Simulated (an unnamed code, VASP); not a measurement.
# TiB2: VASP beside the unnamed code, part 2 of 2

One calculation is typed for both programs; each brings its own data sets. How far apart do they land? The cell is taken from a series of runs on this material, whose earlier steps may have relaxed, scaled, displaced or heated it; both programs get it as it stands.

VASP 6.6.1 and the unnamed code.

So far: Starting point; the unnamed code: zone-centre phonons, LDA.

## (3) VASP: zone-centre phonons, LDA

Level of this step: LDA; plane waves and PAW (Ti_sv, B) (VASP).

The same cell, functional (in two slightly different forms), mesh and smearing now go to VASP, with its own data sets.

Lines of VASP's logs that name or quote its potential files are left out.

Contents of INCAR:

```
SYSTEM = TiB2
PREC = Accurate
ENCUT = 500
EDIFF = 1E-08
NELM = 120
ISMEAR = 1
SIGMA = 0.2
LREAL = .FALSE.
ALGO = Normal
GGA = PW92
NBANDS = 15
LASPH = .TRUE.
LORBIT = 11
LWAVE = .FALSE.
LCHARG = .FALSE.
ISIF = 2
IBRION = 8
GGA_COMPAT = .FALSE.
KPAR = 2
```

Contents of POSCAR:

```
TiB2
1.0
    2.9937943162      0.0000000000      0.0000000000
   -1.4968971581      2.5927019315      0.0000000000
    0.0000000000      0.0000000000      3.1594541064
Ti B
1 2
Direct
    0.0000000000      0.0000000000      0.0000000000
    0.3333333333      0.6666666667      0.5000000000
    0.6666666667      0.3333333333      0.5000000000
```

Contents of KPOINTS:

```
Automatic mesh
0
Gamma
21 21 16
0 0 0
```

Potentials, in the order of the species: Ti_sv and B (LDA family, release 64).

Started as:

```
> mpirun -np 2 vasp_std
```

Numbers of over 12 decimals in the logs are rounded to 6 here.

The log of the run:

```text
[banner, memory and clock lines left out]
running    2 mpi-ranks, on    1 nodes
 distrk:  each k-point on    1 cores,    2 groups
 distr:  one band on    1 cores,    1 groups

 POSCAR found type information on POSCAR TiB
 POSCAR found :  2 types and       3 ions
|                                                                             |
|               ----> ADVICE to this user running VASP <----                  |
|                                                                             |
|     You enforced a specific xc type in the INCAR file but a different       |
|     [... a line on the potential file left out ...]
|     I HOPE YOU KNOW WHAT YOU ARE DOING!                                     |
|                                                                             |

 LDA part: xc-table for (Slater(with rela. corr.)+PW92), standard interpolation
 POSCAR, INCAR and KPOINTS ok, starting setup
 FFT: planning ... GRIDC
 FFT: planning ... GRID_SOFT
 FFT: planning ... GRID
 WAVECAR not read
 entering main loop
       N       E                     dE             d eps       ncg     rms          rms(c)
DAV:   1     0.120701193174E+03    0.12070E+03   -0.89181E+03 12967   0.134E+03
DAV:   2    -0.246686715530E+02   -0.14537E+03   -0.14061E+03 13751   0.356E+02
DAV:   3    -0.320218891802E+02   -0.73532E+01   -0.72586E+01 18672   0.778E+01
DAV:   4    -0.322038846096E+02   -0.18200E+00   -0.18180E+00 15952   0.108E+01
DAV:   5    -0.322086750782E+02   -0.47905E-02   -0.47902E-02 19026   0.150E+00    0.173E+01
DAV:   6    -0.269249316142E+02    0.52837E+01   -0.21604E+01 18219   0.531E+01    0.378E+00
DAV:   7    -0.269208917954E+02    0.40398E-02   -0.13127E+00 13849   0.134E+01    0.355E+00
DAV:   8    -0.269191114767E+02    0.17803E-02   -0.82877E-02 21312   0.247E+00    0.957E-01
DAV:   9    -0.269194297418E+02   -0.31827E-03   -0.31209E-02 16154   0.250E+00    0.255E-01
DAV:  10    -0.269189971473E+02    0.43259E-03   -0.37984E-03 17647   0.792E-01    0.799E-02
DAV:  11    -0.269189603904E+02    0.36757E-04   -0.27238E-04 17063   0.171E-01    0.741E-02
DAV:  12    -0.269189459169E+02    0.14474E-04   -0.79034E-05 17288   0.111E-01    0.790E-03
DAV:  13    -0.269189455193E+02    0.39758E-06   -0.29768E-06 15589   0.195E-02    0.265E-03
DAV:  14    -0.269189455245E+02   -0.51882E-08   -0.29692E-07 16183   0.548E-03    0.126E-03
DAV:  15    -0.269189454969E+02    0.27601E-07   -0.68389E-08 15647   0.210E-03    0.391E-04
DAV:  16    -0.269189454988E+02   -0.18729E-08   -0.20518E-09  7895   0.522E-04
   1 F= -.26918945E+02 E0= -.26919122E+02  d E =0.529044E-03
 Linear response reoptimize wavefunctions to high precision
DAV:   1    -0.269189454999E+02   -0.11157E-08   -0.69852E-10  9068   0.299E-04
DAV:   2    -0.269189454999E+02   -0.26830E-10   -0.98994E-11  6991   0.105E-04
 Linear response DOF=           4
 Linear response progress:
  Degree of freedom:   1/  4
       N       E                     dE             d eps       ncg     rms          rms(c)
RMM:   1    -0.672624618524E+00   -0.67262E+00    0.79082E+00 33017   0.129E+02
RMM:   2    -0.636218691792E+00    0.36406E-01   -0.32289E-01 54802   0.511E+00    0.179E-01
RMM:   3    -0.634944416339E+00    0.12743E-02   -0.22213E-02 64824   0.123E+00    0.784E-02
RMM:   4    -0.634858141898E+00    0.86274E-04   -0.12395E-02 72849   0.552E-01    0.186E-02
RMM:   5    -0.635688377638E+00   -0.83024E-03   -0.10888E-03 74802   0.189E-01    0.953E-03
RMM:   6    -0.636011608016E+00   -0.32323E-03   -0.28085E-04 77237   0.819E-02    0.416E-03
RMM:   7    -0.636183175407E+00   -0.17157E-03   -0.64508E-05 75444   0.374E-02    0.912E-04
RMM:   8    -0.636220159381E+00   -0.36984E-04   -0.20264E-05 79309   0.170E-02    0.242E-04
RMM:   9    -0.636224879347E+00   -0.47200E-05   -0.11037E-05 79694   0.884E-03    0.171E-04
RMM:  10    -0.636229904033E+00   -0.50247E-05   -0.77331E-06 79597   0.474E-03    0.124E-04
RMM:  11    -0.636238803957E+00   -0.88999E-05   -0.57895E-06 74917   0.302E-03    0.897E-05
RMM:  12    -0.636237437737E+00    0.13662E-05   -0.44923E-06 80943   0.194E-03    0.884E-06
RMM:  13    -0.636237960573E+00   -0.52284E-06   -0.34021E-06 80731   0.136E-03    0.958E-06
RMM:  14    -0.636236579798E+00    0.13808E-05   -0.27864E-06 75248   0.106E-03    0.548E-05
RMM:  15    -0.636237207088E+00   -0.62729E-06   -0.23878E-06 75244   0.842E-04    0.419E-05
RMM:  16    -0.636237122619E+00    0.84469E-07   -0.18736E-06 80474   0.695E-04    0.474E-05
RMM:  17    -0.636237455276E+00   -0.33266E-06   -0.15118E-06 73750   0.593E-04    0.422E-05
RMM:  18    -0.636237639602E+00   -0.18433E-06   -0.13057E-06 78233   0.513E-04    0.451E-05
 first order change of Fermi-energy   0.22053E-03
 force on displaced ion       1 direction 1 : -15.732  -0.000   0.000
 Linear response progress:
  Degree of freedom:   2/  4
       N       E                     dE             d eps       ncg     rms          rms(c)
RMM:   1    -0.774112044883E+00   -0.77411E+00    0.92654E-01 13269   0.125E+02
RMM:   2    -0.726671052220E+00    0.47441E-01   -0.30469E-01 21277   0.474E+00    0.198E-01
RMM:   3    -0.725799321374E+00    0.87173E-03   -0.23454E-02 24904   0.118E+00    0.879E-02
RMM:   4    -0.726446496311E+00   -0.64717E-03   -0.16198E-02 27402   0.570E-01    0.259E-02
RMM:   5    -0.727476006683E+00   -0.10295E-02   -0.14138E-03 28662   0.189E-01    0.175E-02
RMM:   6    -0.728579067903E+00   -0.11031E-02   -0.29018E-04 25816   0.952E-02    0.758E-03
RMM:   7    -0.728276897268E+00    0.30217E-03   -0.73690E-05 27805   0.412E-02    0.197E-03
RMM:   8    -0.728342221870E+00   -0.65325E-04   -0.21343E-05 30055   0.194E-02    0.646E-04
RMM:   9    -0.728360008075E+00   -0.17786E-04   -0.65716E-06 30362   0.986E-03    0.227E-04
RMM:  10    -0.728358351707E+00    0.16564E-05   -0.62983E-06 30920   0.557E-03    0.202E-04
RMM:  11    -0.728360234435E+00   -0.18827E-05   -0.78130E-06 30634   0.343E-03    0.190E-04
RMM:  12    -0.728357400722E+00    0.28337E-05   -0.71281E-06 29953   0.244E-03    0.310E-04
RMM:  13    -0.728363408304E+00   -0.60076E-05   -0.54510E-06 27427   0.189E-03    0.168E-04
RMM:  14    -0.728368496341E+00   -0.50880E-05   -0.58562E-06 27540   0.154E-03    0.362E-05
[...]
RMM:  29    -0.728370503233E+00   -0.26667E-07   -0.97459E-07 24866   0.173E-04    0.460E-07
RMM:  30    -0.728370513382E+00   -0.10149E-07   -0.99088E-07 21994   0.151E-04    0.145E-06
RMM:  31    -0.728370513484E+00   -0.10257E-09   -0.80845E-07 16955   0.135E-04    0.213E-06
RMM:  32    -0.728370518935E+00   -0.54506E-08   -0.79781E-07 12391   0.120E-04    0.307E-06
RMM:  33    -0.728370510872E+00    0.80630E-08   -0.63172E-07 15880   0.107E-04    0.434E-06
RMM:  34    -0.728370516589E+00   -0.57175E-08   -0.66599E-07 11409   0.950E-05    0.483E-06
RMM:  35    -0.728370517492E+00   -0.90271E-09   -0.55332E-07 13849   0.848E-05    0.515E-06
RMM:  36    -0.728370523074E+00   -0.55824E-08   -0.55760E-07 20191   0.767E-05    0.506E-06
 first order change of Fermi-energy   0.20876E-02
 force on displaced ion       1 direction 3 :   0.000  -0.000 -16.009
 Linear response progress:
  Degree of freedom:   3/  4
       N       E                     dE             d eps       ncg     rms          rms(c)
RMM:   1    -0.516618278120E-01   -0.51662E-01   -0.29464E-02138112   0.146E+00
RMM:   2    -0.457860753136E-01    0.58758E-02   -0.29806E-03115546   0.380E-01    0.178E-01
RMM:   3    -0.455447543905E-01    0.24132E-03   -0.11992E-03116606   0.195E-01    0.874E-02
RMM:   4    -0.461449201488E-01   -0.60017E-03   -0.83774E-04115721   0.149E-01    0.933E-03
RMM:   5    -0.461416376462E-01    0.32825E-05   -0.14604E-04141616   0.542E-02    0.335E-03
RMM:   6    -0.461634591671E-01   -0.21822E-04   -0.30944E-05146772   0.228E-02    0.146E-03
RMM:   7    -0.461556911282E-01    0.77680E-05   -0.56852E-06143707   0.977E-03    0.470E-04
RMM:   8    -0.461617132298E-01   -0.60221E-05   -0.13152E-06145506   0.477E-03    0.231E-04
RMM:   9    -0.461599518089E-01    0.17614E-05   -0.51113E-07147155   0.235E-03    0.642E-05
RMM:  10    -0.461599808827E-01   -0.29074E-07   -0.32822E-07147866   0.118E-03    0.183E-05
RMM:  11    -0.461601002059E-01   -0.11932E-06   -0.37211E-08150278   0.614E-04    0.156E-05
RMM:  12    -0.461600603513E-01    0.39855E-07   -0.46976E-08149327   0.329E-04    0.936E-06
RMM:  13    -0.461600241419E-01    0.36209E-07    0.17459E-08149400   0.176E-04    0.628E-06
RMM:  14    -0.461600225408E-01    0.16011E-08    0.38879E-09150773   0.100E-04    0.128E-06
 first order change of Fermi-energy   0.55181E-04
 force on displaced ion       2 direction 1 : -20.564   0.000   0.000
 Linear response progress:
  Degree of freedom:   4/  4
       N       E                     dE             d eps       ncg     rms          rms(c)
RMM:   1    -0.473648480016E-01   -0.47365E-01    0.10448E-02 43228   0.180E+00
RMM:   2    -0.452345053184E-01    0.21303E-02   -0.25283E-03 39911   0.363E-01    0.136E-01
RMM:   3    -0.451293079434E-01    0.10520E-03   -0.11260E-03 40705   0.192E-01    0.657E-02
RMM:   4    -0.455963825857E-01   -0.46707E-03   -0.60878E-04 41595   0.135E-01    0.125E-02
RMM:   5    -0.456474913040E-01   -0.51109E-04   -0.12308E-04 47429   0.549E-02    0.354E-03
RMM:   6    -0.456748585783E-01   -0.27367E-04   -0.24687E-05 49812   0.246E-02    0.144E-03
RMM:   7    -0.456616250567E-01    0.13234E-04   -0.56200E-06 48509   0.112E-02    0.569E-04
RMM:   8    -0.456649368849E-01   -0.33118E-05    0.79125E-07 49381   0.571E-03    0.172E-04
RMM:   9    -0.456649686920E-01   -0.31807E-07   -0.92281E-07 49890   0.277E-03    0.120E-04
RMM:  10    -0.456645592771E-01    0.40941E-06   -0.61696E-07 48443   0.149E-03    0.127E-04
RMM:  11    -0.456652244970E-01   -0.66522E-06   -0.52642E-07 48932   0.771E-04    0.521E-05
RMM:  12    -0.456651829791E-01    0.41518E-07   -0.12795E-07 50821   0.410E-04    0.193E-05
RMM:  13    -0.456651839589E-01   -0.97978E-09   -0.15907E-07 52536   0.206E-04    0.250E-05
RMM:  14    -0.456651821320E-01    0.18268E-08   -0.32989E-08 49824   0.116E-04    0.377E-05
 first order change of Fermi-energy  -0.28577E-03
 force on displaced ion       2 direction 3 :  -0.000   0.000 -10.525
 Linear response finished
```

Hardware: 2 MPI ranks of Intel Xeon at 2.80GHz (Skylake/Cascade Lake), shared host.

Parts of OUTCAR (step 3):

```text
ion  position               nearest neighbor table
   1  0.000  0.000  0.000-   2 2.34   3 2.34   2 2.34   3 2.34   2 2.34   2 2.34   3 2.34   3 2.34
                             3 2.34   3 2.34   2 2.34   2 2.34
   2  0.333  0.667  0.500-   3 1.73   3 1.73   3 1.73   1 2.34   1 2.34   1 2.34   1 2.34   1 2.34
                             1 2.34
   3  0.667  0.333  0.500-   2 1.73   2 1.73   2 1.73   1 2.34   1 2.34   1 2.34   1 2.34   1 2.34
                             1 2.34

  LATTYP: Found a hexagonal cell.
 ALAT       =     2.9937943162
 C/A-ratio  =     1.0553343926

 Subroutine GETGRP returns: Found 24 space group operations
 (whereof 24 operations were pure point group operations)

The static configuration has the point symmetry D_6h.

 Found    432 irreducible k-points:

   k-points           NKPTS =    432   k-points in BZ     NKDIM =    432   number of bands    NBANDS=     15

   dimension x,y,z NGX =    24 NGY =   24 NGZ =   24
   dimension x,y,z NGXF=    48 NGYF=   48 NGZF=   48

   ENCUT  =  500.0 eV  36.75 Ry    6.06 a.u.   5.46  5.46  5.76*2*pi/ulx,y,z

   NELECT =      18.0000    total number of electrons

 k-points in reciprocal lattice and weights: Automatic mesh
   0.00000000  0.00000000  0.00000000       0.000
   0.04761905  0.00000000  0.00000000       0.001
   0.09523810  0.00000000  0.00000000       0.001
   0.14285714  0.00000000  0.00000000       0.001
   0.19047619  0.00000000  0.00000000       0.001
   0.23809524  0.00000000  0.00000000       0.001
   0.28571429  0.00000000  0.00000000       0.001
   0.33333333  0.00000000  0.00000000       0.001
   0.38095238  0.00000000  0.00000000       0.001
[...]
0.33333333  0.28571429  0.50000000       0.002
   0.33333333  0.33333333  0.50000000       0.000

 average (electrostatic) potential at core
       1 -70.2388       2 -26.9600       3 -26.9600

  Total        0.0356547      0.0356547      0.0448664      0.0000000      0.0000000     -0.0000000
  in kB        2.3293790      2.3293790      2.9312001      0.0000000      0.0000000     -0.0000000
  external PRESSURE =       2.5299861 kB  Pullay stress =       0.0000000 kB

  energy-cutoff  :      500.00
  volume of cell :       24.52
      direct lattice vectors                 reciprocal lattice vectors
     2.993794316  0.000000000  0.000000000     0.334024283  0.192849010  0.000000000
    -1.496897158  2.592701932  0.000000000     0.000000000  0.385698019  0.000000000
     0.000000000  0.000000000  3.159454106     0.000000000  0.000000000  0.316510374

 POSITION                                       TOTAL-FORCE (eV/Angst)
 -----------------------------------------------------------------------------------
      0.00000      0.00000      0.00000         0.000000      0.000000      0.000000
     -0.00000      1.72847      1.57973        -0.000000      0.000000      0.000000
      1.49690      0.86423      1.57973         0.000000     -0.000000      0.000000
 -----------------------------------------------------------------------------------
    total drift:                               -0.000000      0.000000      0.000000

 Eigenvectors and eigenvalues of the dynamical matrix
 ----------------------------------------------------

   1 f  =   27.429890 THz   172.347082 2PiTHz  914.962644 cm-1   113.440859 meV
             X         Y         Z           dx          dy          dz
      0.000000  0.000000  0.000000     0.000000    0.000000    0.000000
     -0.000000  1.728468  1.579727    -0.707107   -0.000002   -0.000000
      1.496897  0.864234  1.579727     0.707107    0.000002    0.000000

   2 f  =   27.429890 THz   172.347082 2PiTHz  914.962644 cm-1   113.440859 meV
             X         Y         Z           dx          dy          dz
      0.000000  0.000000  0.000000     0.000000    0.000000   -0.000000
     -0.000000  1.728468  1.579727     0.000002   -0.707107   -0.000000
      1.496897  0.864234  1.579727    -0.000002    0.707107   -0.000000

   3 f  =   17.166528 THz   107.860477 2PiTHz  572.613740 cm-1    70.995024 meV
             X         Y         Z           dx          dy          dz
      0.000000  0.000000  0.000000    -0.000000   -0.000000    0.000000
     -0.000000  1.728468  1.579727     0.000000    0.000000   -0.707107
      1.496897  0.864234  1.579727     0.000000    0.000000    0.707107

   4 f  =   16.214100 THz   101.876197 2PiTHz  540.844171 cm-1    67.056101 meV
             X         Y         Z           dx          dy          dz
      0.000000  0.000000  0.000000    -0.000000   -0.000000    0.557518
     -0.000000  1.728468  1.579727     0.000000    0.000000   -0.587015
      1.496897  0.864234  1.579727     0.000000    0.000000   -0.587015

   5 f  =   16.052498 THz   100.860821 2PiTHz  535.453705 cm-1    66.387769 meV
             X         Y         Z           dx          dy          dz
      0.000000  0.000000  0.000000     0.558238   -0.000001    0.000000
     -0.000000  1.728468  1.579727    -0.586673    0.000001   -0.000000
      1.496897  0.864234  1.579727    -0.586673    0.000001   -0.000000

   6 f  =   16.052498 THz   100.860821 2PiTHz  535.453705 cm-1    66.387769 meV
             X         Y         Z           dx          dy          dz
      0.000000  0.000000  0.000000     0.000001    0.558238    0.000000
     -0.000000  1.728468  1.579727    -0.000001   -0.586673   -0.000000
      1.496897  0.864234  1.579727    -0.000001   -0.586673   -0.000000

   7 f/i=    0.004768 THz     0.029960 2PiTHz    0.159053 cm-1     0.019720 meV
             X         Y         Z           dx          dy          dz
      0.000000  0.000000  0.000000    -0.000000   -0.000000   -0.830165
     -0.000000  1.728468  1.579727    -0.000000   -0.000000   -0.394225
      1.496897  0.864234  1.579727    -0.000000   -0.000000   -0.394225

   8 f/i=    0.009200 THz     0.057802 2PiTHz    0.306863 cm-1     0.038046 meV
             X         Y         Z           dx          dy          dz
      0.000000  0.000000  0.000000    -0.796142    0.233513   -0.000000
     -0.000000  1.728468  1.579727    -0.378777    0.111098   -0.000000
      1.496897  0.864234  1.579727    -0.378777    0.111098   -0.000000

   9 f/i=    0.009200 THz     0.057802 2PiTHz    0.306863 cm-1     0.038046 meV
             X         Y         Z           dx          dy          dz
      0.000000  0.000000  0.000000    -0.233513   -0.796142    0.000000
     -0.000000  1.728468  1.579727    -0.111098   -0.378777    0.000000
      1.496897  0.864234  1.579727    -0.111098   -0.378777    0.000000

 ELASTIC MODULI CONTR FROM IONIC RELAXATION (kBar)
 Direction    XX          YY          ZZ          XY          YZ          ZX
 --------------------------------------------------------------------------------
 XX         -51.8095     51.8095      0.0000      0.0000     -0.0000      0.0000
 YY          51.8095    -51.8095      0.0000     -0.0000      0.0000      0.0000
 ZZ           0.0000      0.0000      0.0000      0.0000      0.0000      0.0000
 XY           0.0000     -0.0000      0.0000    -51.8095      0.0000      0.0000
 YZ          -0.0000      0.0000      0.0000      0.0000     -0.0000      0.0000
 ZX           0.0000      0.0000      0.0000      0.0000      0.0000      0.0000
 --------------------------------------------------------------------------------
```

Energies printed during the response cycles are not total energies of the cell.

## (4) Differences

Known differences besides the potentials themselves: VASP's run holds the zone centre alone; the cutoff is 420 eV in the unnamed code and 500 eV in VASP; VASP's log shows a relativistic correction to its local exchange, the unnamed code's none. Total energies have different zeros and are not compared.

Compared:

```csv
quantity,unnamed code,VASP,difference
optical mode 1 to 2 (cm⁻¹),535.4,535.5,-0.02 %
optical mode 3 (cm⁻¹),540.2,540.8,-0.12 %
optical mode 4 (cm⁻¹),571.7,572.6,-0.15 %
optical mode 5 to 6 (cm⁻¹),914.0,915.0,-0.11 %
```

Modes are paired by rising frequency, not by their patterns, so a pair may set unlike modes beside each other; they are those without the splitting of longitudinal modes.

## (5) What came out

* r.m.s. difference of the optical zone-centre modes, each program's sorted by frequency (zone-centre phonons, LDA): 0.73 cm⁻¹

The r.m.s. difference of the optical zone-centre modes, each program's sorted by frequency is 0.73 cm⁻¹ (zone-centre phonons, LDA). How closely two codes agree says nothing of how well the functional describes the real material.

[Lines on the potential files, build, host, timing and source positions are cut from VASP's logs without a mark.]

[Logs are printed without paths, hosts, clocks, repeated set-up lines and the standing remarks that a program may print on its own settings, such as how far it seeks lower states.]

[Hosts, paths, dates, database ids (printed as entryN), source tags and the programs' standing remarks are cut or masked in the printed files.]

[VASP runs that did not converge can be left out without a line of their own.]
